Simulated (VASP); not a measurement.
Set up this calculation in VASP 6.6.1, as the native input.

- Task: single point
- Functional: r2SCAN
- Potentials or basis: VASP PAW PBE potentials, release 64 (Mn_pv, Ni)
- Cutoff: 520 eV
- k mesh: 14 × 14 × 14
- Occupations: gaussian, width 0.1 eV
- Spin: collinear spin, ferromagnetic start
- Starting moments: [3.9, 0.82, 0.82, 0.82] μB
- Dipole correction: no
- Further INCAR settings: ALGO = Normal; EDIFF = 1e-07; NBANDS = 34

Crystal: MnNi3.

```xyz
4
Lattice="3.6201 0.0000 0.0000 0.0000 3.6201 0.0000 0.0000 0.0000 3.6201" Properties=species:S:1:pos:R:3 pbc="T T T"
Mn    0.0000    0.0000    0.0000
Ni    0.0000    1.8100    1.8100
Ni    1.8100    0.0000    1.8100
Ni    1.8100    1.8100    0.0000
```

This cell differs from its parent crystal: equal strain along all axes, cell held: +2.0 %.

One way to write it, as run:

POSCAR

```
MnNi3
1.0
    3.6200920329      0.0000000000      0.0000000000
    0.0000000000      3.6200920329      0.0000000000
    0.0000000000      0.0000000000      3.6200920329
Mn Ni
1 3
Direct
    0.0000000000      0.0000000000      0.0000000000
    0.0000000000      0.5000000000      0.5000000000
    0.5000000000      0.0000000000      0.5000000000
    0.5000000000      0.5000000000      0.0000000000
```

INCAR.step1

```
  ALGO = Normal
  EDIFF = 1E-4
  ENCUT = 520
  GGA = PE
  ISMEAR = 0
  ISPIN = 2
  LASPH = T
  LCHARG = F
  LMAXMIX = 4
  LREAL = F
  LWAVE = T
  MAGMOM = 3.9 0.82 0.82 0.82
  NBANDS = 34
  NELM = 150
  PREC = Accurate
  SIGMA = 0.1
```

INCAR.step2

```
  ALGO = Normal
  EDIFF = 1E-7
  ENCUT = 520
  ISIF = 2
  ISMEAR = 0
  ISPIN = 2
  ISTART = 1
  LASPH = T
  LCHARG = T
  LELF = T
  LMAXMIX = 4
  LMIXTAU = T
  LORBIT = 11
  LREAL = F
  LVHAR = T
  LWAVE = F
  MAGMOM = 3.9 0.82 0.82 0.82
  METAGGA = R2SCAN
  NBANDS = 34
  NELM = 150
  PREC = Accurate
  SIGMA = 0.1
```

KPOINTS

```
k-points
0
Gamma
  14 14 14
```

Potentials or basis: VASP PAW PBE potentials, release 64 (Mn_pv, Ni).

Launch:

```console
$ cat potpaw_PBE.64/Mn_pv/POTCAR potpaw_PBE.64/Ni/POTCAR > POTCAR
$ cp INCAR.step1 INCAR
$ mpirun -np 1 vasp_std > vasp.out
$ cp INCAR.step2 INCAR
$ mpirun -np 1 vasp_std > vasp.out
```

It gave:

```
Pressure                                              : -9.4 GPa
Net moment                                            : 5.67 μB per cell
Site moments                                          : Mn +3.71; Ni +0.68 μB
Valence electrons inside the program's atomic spheres : Mn 11.61; Ni 9.30
```

Caveat: the cell differs from its parent crystal (equal strain along all axes, cell held: +2.0 %); the cell stands under tension; the PAW data sets were made with another functional, which shifts forces and pressure a little.

Wall time 18 min on 1 thread of Oxide Virtual Turin-like Processor, on a shared host, peak memory 0.36 GiB.
